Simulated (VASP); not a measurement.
# SrMg3 (Pmm2) in VASP: further runs, part 2 of 2

VASP 6.6.1.

### Step 3. Band structure, PBEsol, spin-orbit coupling, no magnetisation

The input, INCAR:

```
PREC     = Accurate       # precision mode
ENCUT    = 520            # plane-wave cutoff, eV
EDIFF    = 1E-7           # SCF threshold, eV
ISMEAR   = -1             # smearing method
SIGMA    = 0.05           # smearing width, eV
LREAL    = False          # projectors in reciprocal space
LASPH    = True           # aspherical terms in the spheres
NELM     = 100            # most SCF steps
ALGO     = Normal         # electronic algorithm
ISIF     = 2              # what is computed and relaxed
LWAVE    = False          # write WAVECAR
LCHARG   = False          # write CHGCAR
LNONCOLLINEAR= True           # non-collinear magnetism
MAGMOM   = 0 0 0 0 0 0 0 0 0 0 0 0 # initial moments
LORBIT   = 11             # projections on sites
LSORBIT  = True           # spin-orbit coupling
GGA_COMPAT= False        
GGA      = PS             # functional
NBANDS   = 30             # bands
```

The input, KPOINTS:

```
regular mesh
0
Gamma
  6 4 3
```

The input, POSCAR:

```
SrMg3
1.0
    3.4819150000      0.0000000000      0.0000000000
    0.0000000000      5.4448420000      0.0000000000
    0.0000000000      0.0000000000      6.3034160000
Sr Mg
1 3
Direct
    0.5000000000      0.0000000000      0.1617390000
    0.5000000000      0.5000000000      0.8085480000
    0.0000000000      0.5000000000      0.3733820000
    0.0000000000      0.0000000000      0.6563310000
```

The input, KPOINTS_OPT:

```
path GXSYGZURTZ,YT,UX,SR
15
line-mode
reciprocal
 0.0000000000  0.0000000000  0.0000000000  G
 0.5000000000  0.0000000000  0.0000000000  X

 0.5000000000  0.0000000000  0.0000000000  X
 0.5000000000  0.5000000000  0.0000000000  S

 0.5000000000  0.5000000000  0.0000000000  S
 0.0000000000  0.5000000000  0.0000000000  Y

 0.0000000000  0.5000000000  0.0000000000  Y
 0.0000000000  0.0000000000  0.0000000000  G

 0.0000000000  0.0000000000  0.0000000000  G
 0.0000000000  0.0000000000  0.5000000000  Z

 0.0000000000  0.0000000000  0.5000000000  Z
 0.5000000000  0.0000000000  0.5000000000  U

 0.5000000000  0.0000000000  0.5000000000  U
 0.5000000000  0.5000000000  0.5000000000  R

 0.5000000000  0.5000000000  0.5000000000  R
 0.0000000000  0.5000000000  0.5000000000  T

 0.0000000000  0.5000000000  0.5000000000  T
 0.0000000000  0.0000000000  0.5000000000  Z

 0.0000000000  0.5000000000  0.0000000000  Y
 0.0000000000  0.5000000000  0.5000000000  T

 0.5000000000  0.0000000000  0.5000000000  U
 0.5000000000  0.0000000000  0.0000000000  X

 0.5000000000  0.5000000000  0.0000000000  S
 0.5000000000  0.5000000000  0.5000000000  R
```

Potentials or basis: VASP PAW PBE potentials, release 64 (Sr_sv, Mg).

Launch:

```bash
$ cat potpaw_PBE.64/Sr_sv/POTCAR potpaw_PBE.64/Mg/POTCAR > POTCAR
$ mpirun -np 1 vasp_ncl > vasp.out
```

OUTCAR:

```text
PREC = Accurate
   ENCUT = 520
   EDIFF = 1E-7
   ISMEAR = -1
   LREAL = False
   LASPH = True
   NELM = 100
   ISIF = 2
   LNONCOLLINEAR = True
   LORBIT = 11
   LSORBIT = True
   GGA = PS

 ion  position               nearest neighbor table
   1  0.500  0.000  0.162-   3 3.50   3 3.50   3 3.50   3 3.50   2 3.52   2 3.52   4 3.57   4 3.57
                             4 3.63   4 3.63
   2  0.500  0.500  0.809-   3 3.25   3 3.25   4 3.37   4 3.37   4 3.37   4 3.37   1 3.52   1 3.52

   3  0.000  0.500  0.373-   2 3.25   2 3.25   4 3.25   4 3.25   1 3.50   1 3.50   1 3.50   1 3.50

   4  0.000  0.000  0.656-   3 3.25   3 3.25   2 3.37   2 3.37   2 3.37   2 3.37   1 3.57   1 3.57
                             1 3.63   1 3.63

  LATTYP: Found a simple orthorhombic cell.
 ALAT       =     3.4819150000
 B/A-ratio  =     1.5637492587
 C/A-ratio  =     1.8103302349

  Lattice vectors:

 A1 = (   3.4819150000,   0.0000000000,   0.0000000000)
 A2 = (   0.0000000000,   5.4448420000,   0.0000000000)
 A3 = (   0.0000000000,   0.0000000000,   6.3034160000)

Analysis of symmetry for initial positions (statically):
=====================================================================
 Subroutine PRICEL returns:
 Original cell was already a primitive cell.

 Routine SETGRP: Setting up the symmetry group for a
 simple orthorhombic supercell.

 Subroutine GETGRP returns: Found  4 space group operations
 (whereof  4 operations were pure point group operations)
 out of a pool of  8 trial point group operations.

The static configuration has the point symmetry C_2v.

Analysis of symmetry for dynamics (positions and initial velocities):
[... 956 lines left out ...]

 POSITION                                       TOTAL-FORCE (eV/Angst)
 -----------------------------------------------------------------------------------
      1.74096      0.00000      1.01951         0.000000      0.000000     -0.078146
      1.74096      2.72242      5.09661         0.000000      0.000000      0.004397
      0.00000      2.72242      2.35358         0.000000      0.000000      0.059274
      0.00000      0.00000      4.13713         0.000000      0.000000      0.014475
 -----------------------------------------------------------------------------------
    total drift:                                0.000000     -0.000000      0.000341

  FREE ENERGIE OF THE ION-ELECTRON SYSTEM (eV)
  ---------------------------------------------------
  free  energy   TOTEN  =        -6.8021613287 eV

  energy  without entropy=       -6.7782652180  energy(sigma->0) =       -6.79021327

 Spin-Orbit-Coupling matrix elements

 Ion:    1  E_soc:     -0.1789885
 l=   1
     0.0000000    -0.0297964    -0.0297804
    -0.0297964     0.0000000    -0.0298262
    -0.0297804    -0.0298262     0.0000000
 l=   2
     0.0000000    -0.0000063     0.0000000    -0.0000130    -0.0000186
    -0.0000063     0.0000000    -0.0000195    -0.0000093    -0.0000081
     0.0000000    -0.0000195     0.0000000    -0.0000141     0.0000000
    -0.0000130    -0.0000093    -0.0000141     0.0000000    -0.0000023
    -0.0000186    -0.0000081     0.0000000    -0.0000023     0.0000000
 l=   3
     0.0000000     0.0000000     0.0000000     0.0000000     0.0000000     0.0000000     0.0000000
     0.0000000     0.0000000     0.0000000     0.0000000     0.0000000     0.0000000     0.0000000
     0.0000000     0.0000000     0.0000000     0.0000000     0.0000000     0.0000000     0.0000000
     0.0000000     0.0000000     0.0000000     0.0000000     0.0000000     0.0000000     0.0000000
[... 49 lines left out ...]
 l=   2
     0.0000000    -0.0000000     0.0000000     0.0000000     0.0000000
    -0.0000000     0.0000000     0.0000000     0.0000000     0.0000000
     0.0000000     0.0000000     0.0000000     0.0000000     0.0000000
     0.0000000     0.0000000     0.0000000     0.0000000     0.0000000
     0.0000000     0.0000000     0.0000000     0.0000000     0.0000000
 l=   3
     0.0000000     0.0000000     0.0000000     0.0000000     0.0000000     0.0000000     0.0000000
     0.0000000     0.0000000     0.0000000     0.0000000     0.0000000     0.0000000     0.0000000
     0.0000000     0.0000000     0.0000000     0.0000000     0.0000000     0.0000000     0.0000000
     0.0000000     0.0000000     0.0000000     0.0000000     0.0000000     0.0000000     0.0000000
     0.0000000     0.0000000     0.0000000     0.0000000     0.0000000     0.0000000     0.0000000
     0.0000000     0.0000000     0.0000000     0.0000000     0.0000000     0.0000000     0.0000000
     0.0000000     0.0000000     0.0000000     0.0000000     0.0000000     0.0000000     0.0000000

 total charge

# of ion       s       p       d       tot
------------------------------------------
    1        2.053   5.726   0.239   8.018
    2        0.221   0.092   0.007   0.320
    3        0.239   0.099   0.007   0.346
    4        0.221   0.106   0.007   0.334
--------------------------------------------------
tot          2.735   6.023   0.260   9.018

 magnetization (x)

# of ion       s       p       d       tot
------------------------------------------
    1        0.000   0.000   0.000   0.000
    2        0.000   0.000   0.000   0.000
    3        0.000   0.000   0.000   0.000
    4        0.000   0.000   0.000   0.000
--------------------------------------------------
tot          0.000   0.000   0.000   0.000

 magnetization (y)

# of ion       s       p       d       tot
------------------------------------------
    1        0.000   0.000   0.000   0.000
    2        0.000   0.000   0.000   0.000
    3        0.000   0.000   0.000   0.000
    4        0.000   0.000   0.000   0.000
--------------------------------------------------
tot          0.000   0.000   0.000   0.000

 magnetization (z)

# of ion       s       p       d       tot
------------------------------------------
    1        0.000   0.000   0.000   0.000
    2        0.000   0.000   0.000   0.000
    3        0.000   0.000   0.000   0.000
    4        0.000   0.000   0.000   0.000
--------------------------------------------------
tot          0.000   0.000   0.000   0.000
```

stdout:

```text
POSCAR found type information on POSCAR SrMg
 POSCAR found :  2 types and       4 ions
 scaLAPACK will be used
 -----------------------------------------------------------------------------
|                                                                             |
|                                                                             |
|     You enforced a specific xc type in the INCAR file but a different       |
|     I HOPE YOU KNOW WHAT YOU ARE DOING!                                     |
|                                                                             |
 -----------------------------------------------------------------------------

 LDA part: xc-table for (Slater+PW92), standard interpolation
 POSCAR, INCAR and KPOINTS ok, starting setup
 FFT: planning ... GRIDC
 FFT: planning ... GRID_SOFT
 FFT: planning ... GRID
 WAVECAR not read
 entering main loop
 Start KPOINTS_OPT (optional k-point list driver)
k-point batch [1-36\180]
k-point batch [37-72\180]
k-point batch [73-108\180]
k-point batch [109-144\180]
k-point batch [145-180\180]
```

Wall time 28 min (1 thread of AMD EPYC 7R43 (Zen 3), shared host); peak memory 0.55 GiB.

What came out:

```yaml
Free_energy: -6.8022 eV
Pressure: -0.6 GPa
Largest_force: 0.078 eV/Å
Valence_electrons_inside_the_program's_atomic_spheres: Sr 8.02; Mg 0.32, 0.35, 0.33
```

Forces in eV/Å, atoms in the order of the input:
```
Sr   0.000  0.000 -0.078
Mg   0.000  0.000  0.004
Mg   0.000  0.000  0.059
Mg   0.000  0.000  0.014
```

Caveat: the PAW data sets were made with another functional, which shifts forces and pressure a little.
